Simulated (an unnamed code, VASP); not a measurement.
**Cross-check of Be2C (Fm-3m) between VASP and the unnamed code**

Wanted: the spread between two codes on one cell, functional and k mesh. The cell is taken from a series of runs on this material, whose earlier steps may have relaxed, scaled, displaced or heated it; both programs get it as it stands.

Main program and level: unnamed code; plane waves, with VASP 6.6.1 beside it; PBEsol.

### Step 1. Starting point

It takes space group Fm-3m (No. 225, cubic). The conventional cell has a = 4.325 Å, b = 4.325 Å, c = 4.325 Å, α = 90.00°, β = 90.00°, γ = 90.00°. Nearest to Be lie 4 C at 1.87 Å. Nearest to C lie 8 Be at 1.87 Å. Farther neighbours are not listed.

### Step 2. VASP: relaxation of cell and atoms, PBEsol

The relaxed volume is the usual yardstick between codes: in a stiff, nearly cubic crystal its relative difference is about their pressure difference at one cell divided by the bulk modulus.

Lines of VASP's logs that name or quote its potential files are left out.

Input file INCAR:

```
SYSTEM = Be2C
PREC = Accurate ; ENCUT = 600
EDIFF = 1E-7 ; ISMEAR = 0
SIGMA = 0.01 ; LREAL = .False.
LASPH = .True. ; NELM = 80
ALGO = Normal ; ISIF = 3
LWAVE = .False. ; LCHARG = .False.
GGA = PS ; IBRION = 2
NSW = 80 ; EDIFFG = -0.005
```

Input file POSCAR:

```
Be2C
1.0
    0.0000000000      2.1622560000      2.1622560000
    2.1622560000      0.0000000000      2.1622560000
    2.1622560000      2.1622560000      0.0000000000
Be C
2 1
Direct
    0.7500000000      0.7500000000      0.7500000000
    0.2500000000      0.2500000000      0.2500000000
    0.0000000000      0.0000000000      0.0000000000
```

Input file KPOINTS:

```
Automatic mesh
0
Gamma
  11 11 11
  0 0 0
```

Potentials, in the order of the species: Be and C (PBE family, release 64).

Launch:

```
mpirun -np 1 vasp_std > vasp.out
```

Numbers of over 12 decimals in the logs are rounded to 6 here.

The program printed:

```text
[banner, memory and clock lines left out]
POSCAR found type information on POSCAR BeC
 POSCAR found :  2 types and       3 ions
|                                                                             |
|                                                                             |
|     You enforced a specific xc type in the INCAR file but a different       |
|     [... a line on the potential file left out ...]
|     I HOPE YOU KNOW WHAT YOU ARE DOING!                                     |
|                                                                             |

 LDA part: xc-table for (Slater+PW92), standard interpolation
 POSCAR, INCAR and KPOINTS ok, starting setup
 FFT: planning ... GRIDC
 FFT: planning ... GRID_SOFT
 FFT: planning ... GRID
 WAVECAR not read
 entering main loop
N       E                     dE             d eps       ncg     rms          rms(c)
DAV:   1     0.548450670044E+01    0.54845E+01   -0.43612E+03   896   0.101E+03
DAV:   2    -0.190071003967E+02   -0.24492E+02   -0.23146E+02  1400   0.139E+02
DAV:   3    -0.194557529230E+02   -0.44865E+00   -0.44865E+00  1128   0.188E+01
DAV:   4    -0.194573687831E+02   -0.16159E-02   -0.16159E-02  1368   0.128E+00
DAV:   5    -0.194573700768E+02   -0.12938E-05   -0.12938E-05  1136   0.256E-02    0.523E+00
DAV:   6    -0.184793027031E+02    0.97807E+00   -0.39293E+00   992   0.111E+01    0.213E+00
DAV:   7    -0.184251058783E+02    0.54197E-01   -0.15052E-01  1288   0.296E+00    0.123E+00
DAV:   8    -0.184125070452E+02    0.12599E-01   -0.99051E-03   944   0.123E+00    0.149E-01
DAV:   9    -0.184125177182E+02   -0.10673E-04   -0.76578E-05  1480   0.933E-02    0.115E-01
DAV:  10    -0.184125402445E+02   -0.22526E-04   -0.11176E-04  1048   0.725E-02    0.129E-02
DAV:  11    -0.184125358485E+02    0.43959E-05   -0.14780E-05  1048   0.239E-02    0.535E-03
DAV:  12    -0.184125353900E+02    0.45851E-06   -0.32640E-06  1120   0.121E-02    0.109E-03
DAV:  13    -0.184125354436E+02   -0.53567E-07   -0.27209E-08   752   0.190E-03
   1 F= -.18412535E+02 E0= -.18412535E+02  d E =-.184125E+02
       N       E                     dE             d eps       ncg     rms          rms(c)
DAV:   1    -0.184137314176E+02   -0.11960E-02   -0.18635E-02  1024   0.130E+00    0.147E-01
DAV:   2    -0.184131298610E+02    0.60156E-03   -0.24302E-03   920   0.319E-01    0.402E-02
DAV:   3    -0.184131101312E+02    0.19730E-04   -0.16320E-04  1200   0.102E-01    0.118E-02
DAV:   4    -0.184131088399E+02    0.12914E-05   -0.49607E-06  1080   0.171E-02    0.334E-03
DAV:   5    -0.184131090374E+02   -0.19750E-06   -0.97751E-07  1040   0.667E-03    0.132E-03
DAV:   6    -0.184131090516E+02   -0.14215E-07   -0.14877E-08   464   0.141E-03
   2 F= -.18413109E+02 E0= -.18413109E+02  d E =-.573608E-03
       N       E                     dE             d eps       ncg     rms          rms(c)
DAV:   1    -0.184131632459E+02   -0.54209E-04   -0.63465E-04  1024   0.240E-01    0.272E-02
DAV:   2    -0.184131420133E+02    0.21233E-04   -0.83683E-05   920   0.591E-02    0.741E-03
DAV:   3    -0.184131408785E+02    0.11349E-05   -0.55644E-06  1208   0.188E-02    0.219E-03
DAV:   4    -0.184131404161E+02    0.46234E-06   -0.16213E-07   616   0.316E-03    0.589E-04
DAV:   5    -0.184131403272E+02    0.88955E-07   -0.25266E-08   448   0.118E-03
   3 F= -.18413140E+02 E0= -.18413140E+02  d E =-.604884E-03
[... lines that VASP prints between these steps are left out, but for these:]
 reached required accuracy - stopping structural energy minimisation
```

OUTCAR, selected parts (step 2):

```text
 ion  position               nearest neighbor table
   1  0.750  0.750  0.750-   3 1.87   3 1.87   3 1.87   3 1.87   2 2.16   2 2.16   2 2.16   2 2.16
                             2 2.16   2 2.16
   2  0.250  0.250  0.250-   3 1.87   3 1.87   3 1.87   3 1.87   1 2.16   1 2.16   1 2.16   1 2.16
                             1 2.16   1 2.16
   3  0.000  0.000  0.000-   1 1.87   1 1.87   1 1.87   1 1.87   2 1.87   2 1.87   2 1.87   2 1.87

----------------------------------------------------------------------------------------

  volume of cell :      20.2186

  direct lattice vectors                    reciprocal lattice vectors
     0.000000000  2.162256000  2.162256000    -0.231239964  0.231239964  0.231239964
     2.162256000  0.000000000  2.162256000     0.231239964 -0.231239964  0.231239964
     2.162256000  2.162256000  0.000000000     0.231239964  0.231239964 -0.231239964

 Following reciprocal coordinates:
            Coordinates               Weight
  0.000000  0.000000  0.000000      1.000000
  0.090909  0.000000  0.000000      8.000000
  0.181818  0.000000  0.000000      8.000000
  0.272727  0.000000  0.000000      8.000000
  0.363636  0.000000  0.000000      8.000000
  0.454545  0.000000  0.000000      8.000000
  0.090909  0.090909  0.000000      6.000000
  0.181818  0.090909  0.000000     24.000000
  0.272727  0.090909  0.000000     24.000000
  0.363636  0.090909  0.000000     24.000000
  0.454545  0.090909  0.000000     24.000000
 -0.454545  0.090909  0.000000     24.000000
 -0.363636  0.090909  0.000000     24.000000
 -0.272727  0.090909  0.000000     24.000000
 -0.181818  0.090909  0.000000     24.000000
 -0.090909  0.090909  0.000000     12.000000
  0.181818  0.181818  0.000000      6.000000
  0.272727  0.181818  0.000000     24.000000
  0.363636  0.181818  0.000000     24.000000
  0.454545  0.181818  0.000000     24.000000
 -0.454545  0.181818  0.000000     24.000000
[...]
5      12.9855      0.00000
      6      12.9855      0.00000
      7      13.5543      0.00000
      8      15.7400      0.00000

 k-point     4 :       0.2727    0.0000    0.0000
  band No.  band energies     occupation
      1      -6.1490      2.00000
      2       2.3864      2.00000
      3       6.4931      2.00000
      4       6.4931      2.00000
      5      13.2664      0.00000
      6      13.2664      0.00000
      7      14.1639      0.00000
      8      16.6014      0.00000

 k-point     5 :       0.3636    0.0000    0.0000
  band No.  band energies     occupation
      1      -5.3222      2.00000
      2       0.4921      2.00000
      3       6.1384      2.00000
      4       6.1384      2.00000
      5      13.0394      0.00000
      6      13.0394      0.00000
      7      14.6174      0.00000
      8      17.2025      0.00000

 k-point     6 :       0.4545    0.0000    0.0000
  band No.  band energies     occupation
      1      -4.5487      2.00000
      2      -0.8297      2.00000
      3       5.9597      2.00000
      4       5.9597      2.00000
      5      12.7932      0.00000
      6      12.7932      0.00000
      7      14.8810      0.00000
      8      17.5149      0.00000

 [... further k-points ...]

------------------------ aborting loop because EDIFF is reached ----------------------------------------

  FORCE on cell =-STRESS in cart. coord.  units (eV):
  Direction    XX          YY          ZZ          XY          YZ          ZX
  --------------------------------------------------------------------------------------
  augment    -0.71268    -0.71268    -0.71268    -0.00000    -0.00000    -0.00000
  -------------------------------------------------------------------------------------
  Total        0.0007452      0.0007452      0.0007452     -0.0000000      0.0000000     -0.0000000
  in kB        0.0594582      0.0594582      0.0594582     -0.0000000      0.0000000     -0.0000000
  external PRESSURE =       0.0594582 kB  Pullay stress =       0.0000000 kB

 VOLUME and BASIS-vectors are now :
 -----------------------------------------------------------------------------
  energy-cutoff  :      600.00
  volume of cell :       20.08
      direct lattice vectors                 reciprocal lattice vectors
    -0.000000000  2.157307226  2.157307226    -0.231770419  0.231770419  0.231770419
     2.157307226 -0.000000000  2.157307226     0.231770419 -0.231770419  0.231770419
     2.157307226  2.157307226 -0.000000000     0.231770419  0.231770419 -0.231770419

 POSITION                                       TOTAL-FORCE (eV/Angst)
 -----------------------------------------------------------------------------------
      3.23596      3.23596      3.23596        -0.000000     -0.000000     -0.000000
      1.07865      1.07865      1.07865         0.000000      0.000000      0.000000
      0.00000      0.00000      0.00000         0.000000     -0.000000      0.000000
 -----------------------------------------------------------------------------------
    total drift:                               -0.000000     -0.000000      0.000000

  FREE ENERGIE OF THE ION-ELECTRON SYSTEM (eV)
  ---------------------------------------------------
  free  energy   TOTEN  =       -18.4131403272 eV

  energy  without entropy=      -18.4131403272  energy(sigma->0) =      -18.41314033

 reached required accuracy - stopping structural energy minimisation

[... 18 further parts left out ...]
```

CONTCAR:

```
Be2C
   1.00000000000000
    -0.0000000000000000    2.1573072256092471    2.1573072256092471
     2.1573072256092471   -0.0000000000000000    2.1573072256092471
     2.1573072256092471    2.1573072256092471   -0.0000000000000000
  Be              C
     2     1
Direct
     0.7500000000000000    0.7500000000000000    0.7500000000000000
     0.2500000000000000    0.2500000000000000    0.2500000000000000
     0.0000000000000000    0.0000000000000000    0.0000000000000000
```

### Step 3. The unnamed code: relaxation of cell and atoms, PBEsol

The unnamed code runs on its default PAW (the set named soft_2) files.

The same cell, functional and mesh now go to the unnamed code.

Input file input.yaml:

```yaml
crystal:
  lattice:
    - [0.0, 2.162256, 2.162256]
    - [2.162256, 0.0, 2.162256]
    - [2.162256, 2.162256, 0.0]
  atoms:
    - { symbol: Be, position: [0.75, 0.75, 0.75] }
    - { symbol: Be, position: [0.25, 0.25, 0.25] }
    - { symbol: C, position: [0.0, 0.0, 0.0] }
basis:
  ecutwfc: 420
  xc_grid: 2
hamiltonian:
  xc: pbesol
kpoints:
  mp_grid: { grid: [11, 11, 11] }
scf:
  occupations: { method: fixed }
  max_iter: 100
relax:
  f_tol: 0.005
  max_steps: 60
  cell: {}
output:
  forces: true
  stress: true
checkpoint:
  write: "../cell.run"
  compress: false
  write_wavefunctions: false
  write_every: 100000
```

Launch:

```
dft run input.yaml --threads 2 --pin off --max-ram 3768MiB --backend cpu --events-out ev --progress --plain --runs-dir out
```

The program printed:

```text
Engine: dft, aarch64-unknown-linux-gnu
Pseudopotentials: kind: paw
Pseudopotential: Be, paw, valence charge 2, recommended cutoff 420 eV (normal), Be.paw
Pseudopotential: C, paw, valence charge 4, recommended cutoff 420 eV (normal), C.paw
Functional definition: PBEsol
  exchange = pbesol_x
  correlation = pbesol_c
Crystal: 3 atoms, lattice volume = 20.219 Å³
Basis set: ecut = 420 eV, 411 PW (Γ), exchange–correlation on 48×48×48 points (8 copies of the dense FFT grid, shifted against one another)
Bands: 8, of which v1, the nominal top of the filled ones, is band 4 counted from 1 (3 counted from 0)
Symmetry: 48 space group operations
Space group: Fm-3m (ITA 225), of the structure as read, at distance tolerance 2.7e-5 Å
k-points: 56 of 1331
Non-local potential: Be, projectors of the file, l = 0: 2, l = 1: 2, l = 2: 1
Non-local potential: C, projectors of the file, l = 0: 2, l = 1: 2, l = 2: 1
PAW form: soft (Blöchl's): semilocal exchange-correlation on the pseudo side does not see the compensation charge
PAW frozen core: Be, regenerated for the run's functional, and the local potential with it (the file was generated under x = pbe(κ = 0.804, μ = 0.219515), c = pbe(β = 0.066725))
PAW frozen core: C, regenerated for the run's functional, and the local potential with it (the file was generated under x = pbe(κ = 0.804, μ = 0.219515), c = pbe(β = 0.066725))
PAW one-centre angular grid: Be, 110 points (default); XC on 64 Gauss nodes
PAW one-centre angular grid: C, 110 points (default); XC on 64 Gauss nodes
Initial density: superposition of atomic densities (neutral atoms: chi_scale 0, normalization atom), corrected by the library's trained network
Initial wavefunctions: pseudopotential atomic-orbital guess
Functional: x = pbesol(κ = 0.804, μ = 0.123457), c = pbesol(β = 0.046)
SCF iter   1: F=—  HF=-428.169940 eV  |F-HF|=—  |Δ(HF+E_count)|=         —  Δρ=5.29e-3  dr2=6.91e-3  ethr=1.77e-3  ⟨swp⟩=4.4  Hψ=2986  notcnv=0  defer=57
preconditioner: auto → none  [insulator: Δε(μ)=1.105 eV  Ē_g=13.878 eV  n_scr=0 (ndim 8)  ℏωp=23.4 eV  f_vac=0.000  ε∞_Penn≈3.8]
SCF iter   2: F=—  HF=-428.167851 eV  |F-HF|=—  |Δ(HF+E_count)|=   2.09e-3  Δρ=1.34e-3  dr2=2.70e-4  ethr=8.63e-5  ⟨swp⟩=2.3  Hψ=1065  notcnv=0  defer=110
SCF iter   3: F=—  HF=-428.167733 eV  |F-HF|=—  |Δ(HF+E_count)|=   1.18e-4  Δρ=4.22e-4  dr2=2.35e-5  ethr=3.37e-6  ⟨swp⟩=2.5  Hψ=672  notcnv=0  defer=94
SCF iter   4: F=—  HF=-428.167690 eV  |F-HF|=—  |Δ(HF+E_count)|=   4.27e-5  Δρ=3.93e-5  dr2=1.27e-7  ethr=2.94e-7  ⟨swp⟩=2.0  Hψ=624  notcnv=0  defer=5
iter 5 did not close the SCF: its close was put off for the readings that it lacked (scf_convergence_deferred on its scf_iter line)
SCF iter   5: F=-428.167690 eV  HF=-428.167690 eV  |F-HF|=1.52e-9  |Δ(HF+E_count)|=   1.64e-7  Δρ=3.35e-6  dr2=2.25e-9  ethr=1.58e-9  ⟨swp⟩=2.5  Hψ=678  notcnv=0  defer=5
SCF iter   6: F=-428.167690 eV  HF=-428.167690 eV  |F-HF|=1.71e-13  |Δ(HF+E_count)|=  7.25e-10  Δρ=6.86e-8  dr2=4.37e-13  ethr=2.81e-11  ⟨swp⟩=1.3  Hψ=1332  notcnv=0
SCF 1 converged in 6 iterations: F = -428.167690 eV  dr2 = 4.37e-13
  greatest PAW one-centre occupation: 0.620 electrons in one spin orbital (limit 2), on the C atom at site 2 (counted from 0), in its partial waves of l = 0
relax step   1: F+E_penalty+E_count = -428.16768980 eV  Δ(F+E_penalty+E_count) = +0.000e0 eV  max|allowed force component| = 1.234e-17 eV/Å  Δτ_max = 0.0000 Å  P = -1.946 GPa  Ω = 20.219 Å³  (6 SCF iters, dr2 threshold 1.00e-7 eV, accepted)
[...]
relax step   2: F+E_penalty+E_count = -428.16866499 eV  Δ(F+E_penalty+E_count) = -9.752e-4 eV  max|allowed force component| = 1.419e-16 eV/Å  Δτ_max = 0.0000 Å  P = -1.067 GPa  Ω = 20.131 Å³  energy of the carried Pulay correction = +1.532e-4 eV  (4 SCF iters, dr2 threshold 3.00e-7 eV, accepted)
[...]
relax step   3: F+E_penalty+E_count = -428.16919672 eV  Δ(F+E_penalty+E_count) = -5.317e-4 eV  max|allowed force component| = 5.551e-17 eV/Å  Δτ_max = 0.0000 Å  P = +0.012 GPa  Ω = 20.026 Å³  energy of the carried Pulay correction = +3.381e-4 eV  (4 SCF iters, dr2 threshold 3.00e-7 eV, accepted)
[...]
relax step   4: F+E_penalty+E_count = -428.16884017 eV  Δ(F+E_penalty+E_count) = +3.565e-4 eV  max|allowed force component| = 1.388e-16 eV/Å  Δτ_max = 0.0000 Å  P = -0.014 GPa  Ω = 20.026 Å³  stress off target by 1.44e-2 GPa  SCF on the basis re-selected at this cell (its energy is not comparable with the rows above)  (4 SCF iters)
basis re-selected at this cell: Δ(F+E_penalty+E_count) = +3.565e-4 eV, ΔP = -0.027 GPa vs the last step (what re-selecting the basis moved, of the pressure what is left beyond the Pulay correction that the steps carried, after the strain that the cell walked since its last selection, with what the two solves' SCF thresholds leave and, on support functions, any second-order correction that the steps lacked; it is no m [...]
SCF converged after 4 iterations
Free energy (F): -428.168840 eV
Harris-Foulkes:  -428.168840 eV  (|F-HF|=8.53e-13)
Internal energy: -428.168840 eV  (E = F + TS)
E sigma→0 (E₀):  -428.168840 eV
Fermi energy:    9.690949 eV
--- Per-component energies (eV) ---
  E_band       = 25.595902
  E_kinetic    = 135.755799
  E_local      = -86.314156  (includes V_loc(G=0)·N_el)
  E_nonlocal   = 35.432377
  E_hartree    = 26.929064
  E_xc         = -88.958993
  E_vxc        = -103.586306  (∫ρ·V_xc dr)
  E_paw        = -209.848949  (= ΣΔE_a)
  E_vpaw       = -9.549930  (= ΣTr[D̂ρ^β])
  E_aug_tail   = 0.000007  (compensation charges beyond the density's cutoff)
  E_ewald      = -241.204153
  E_core_change = 0.040163  (= ΣΔE_core)
  E_smearing   = -0.000000  (= −TS)
  E_closure    = 0.000000  (closes the sum)
  Σ components = -428.168840   (vs F -428.168840, Δ=0.00e0)
--- Forces (eV/Å), atoms counted from 1 ---
  atom   1  Be     0.00000000     0.00000000    -0.00000000
  atom   2  Be    -0.00000000    -0.00000000    -0.00000000
  atom   3  C     -0.00000000     0.00000000     0.00000000
  max |Σ_I F_I| component: 1.13e-16 eV/Å
--- Stress (GPa, compression-positive) ---
       -0.014425      -0.000000      -0.000000
       -0.000000      -0.014425      -0.000000
       -0.000000      -0.000000      -0.014425
  P = ⅓ Tr σ = -0.0144 GPa (-0.144 kbar)
--- Relaxed structure (3 steps of the walk, 3 accepted, 1 SCFs on fresh bases) ---
  F+E_penalty+E_count = -428.16884017 eV   max|allowed force component| = 1.388e-16 eV/Å   (the final SCF, on the basis selected at the relaxed cell)
  cell:  # Å, volume = 20.0263 Å³
    - [0, 2.155380, 2.155380]
    - [2.155380, 0, 2.155380]
    - [2.155380, 2.155380, 0]
  atoms:
    - { symbol: Be, position: [0.75, 0.75, 0.75] }
    - { symbol: Be, position: [0.25, 0.25, 0.25] }
    - { symbol: C, position: [0, 0, 0] }
```

Run time: 1.3 s. Hardware: 2 threads of Arm Neoverse V2, shared host.

Reading the cycles: dr2 is the Hartree energy of the density residual (eV), the measure of convergence; HF is the Harris–Foulkes estimate of the energy, which meets the free energy F at convergence.

### Step 4. Comparison

Known differences besides the potentials themselves: fixed occupations in the unnamed code, narrow Gaussian smearing in VASP; the cutoff is 420 eV in the unnamed code and 600 eV in VASP; the unnamed code makes its cores anew for this functional, VASP keeps those of its PBE data sets; the unnamed code adds a Pulay correction to the stress that steers its cell, VASP none. Total energies have different zeros and are not compared.

Both answers:

```
                                         quantity  unnamed  VASP  difference
                                      volume (Å³)   20.03  20.08     -0.27 %
edge a after relaxation, in the typed setting (Å)   3.048  3.051     -0.09 %
```

### Step 5. Summary of results

```yaml
difference_in_volume_relaxation_of_cell_and_atoms_pbesol: -0.27 %
```

What this shows: The difference in volume is -0.27 % (relaxation of cell and atoms, PBEsol), within the 1.2 % picked in this series as the mark of a large difference, as far as the stopping tolerances let one tell. How closely two codes agree says nothing of how well the functional describes the real material.

[Lines on the potential files, build, host, timing and source positions are cut from VASP's logs without a mark.]

[Logs are printed without paths, hosts, clocks, repeated set-up lines and the standing remarks that a program may print on its own settings, such as how far it seeks lower states.]

[Hosts, paths, dates, database ids (printed as entryN), source tags and the programs' standing remarks are cut or masked in the printed files.]

[VASP runs that did not converge can be left out without a line of their own.]
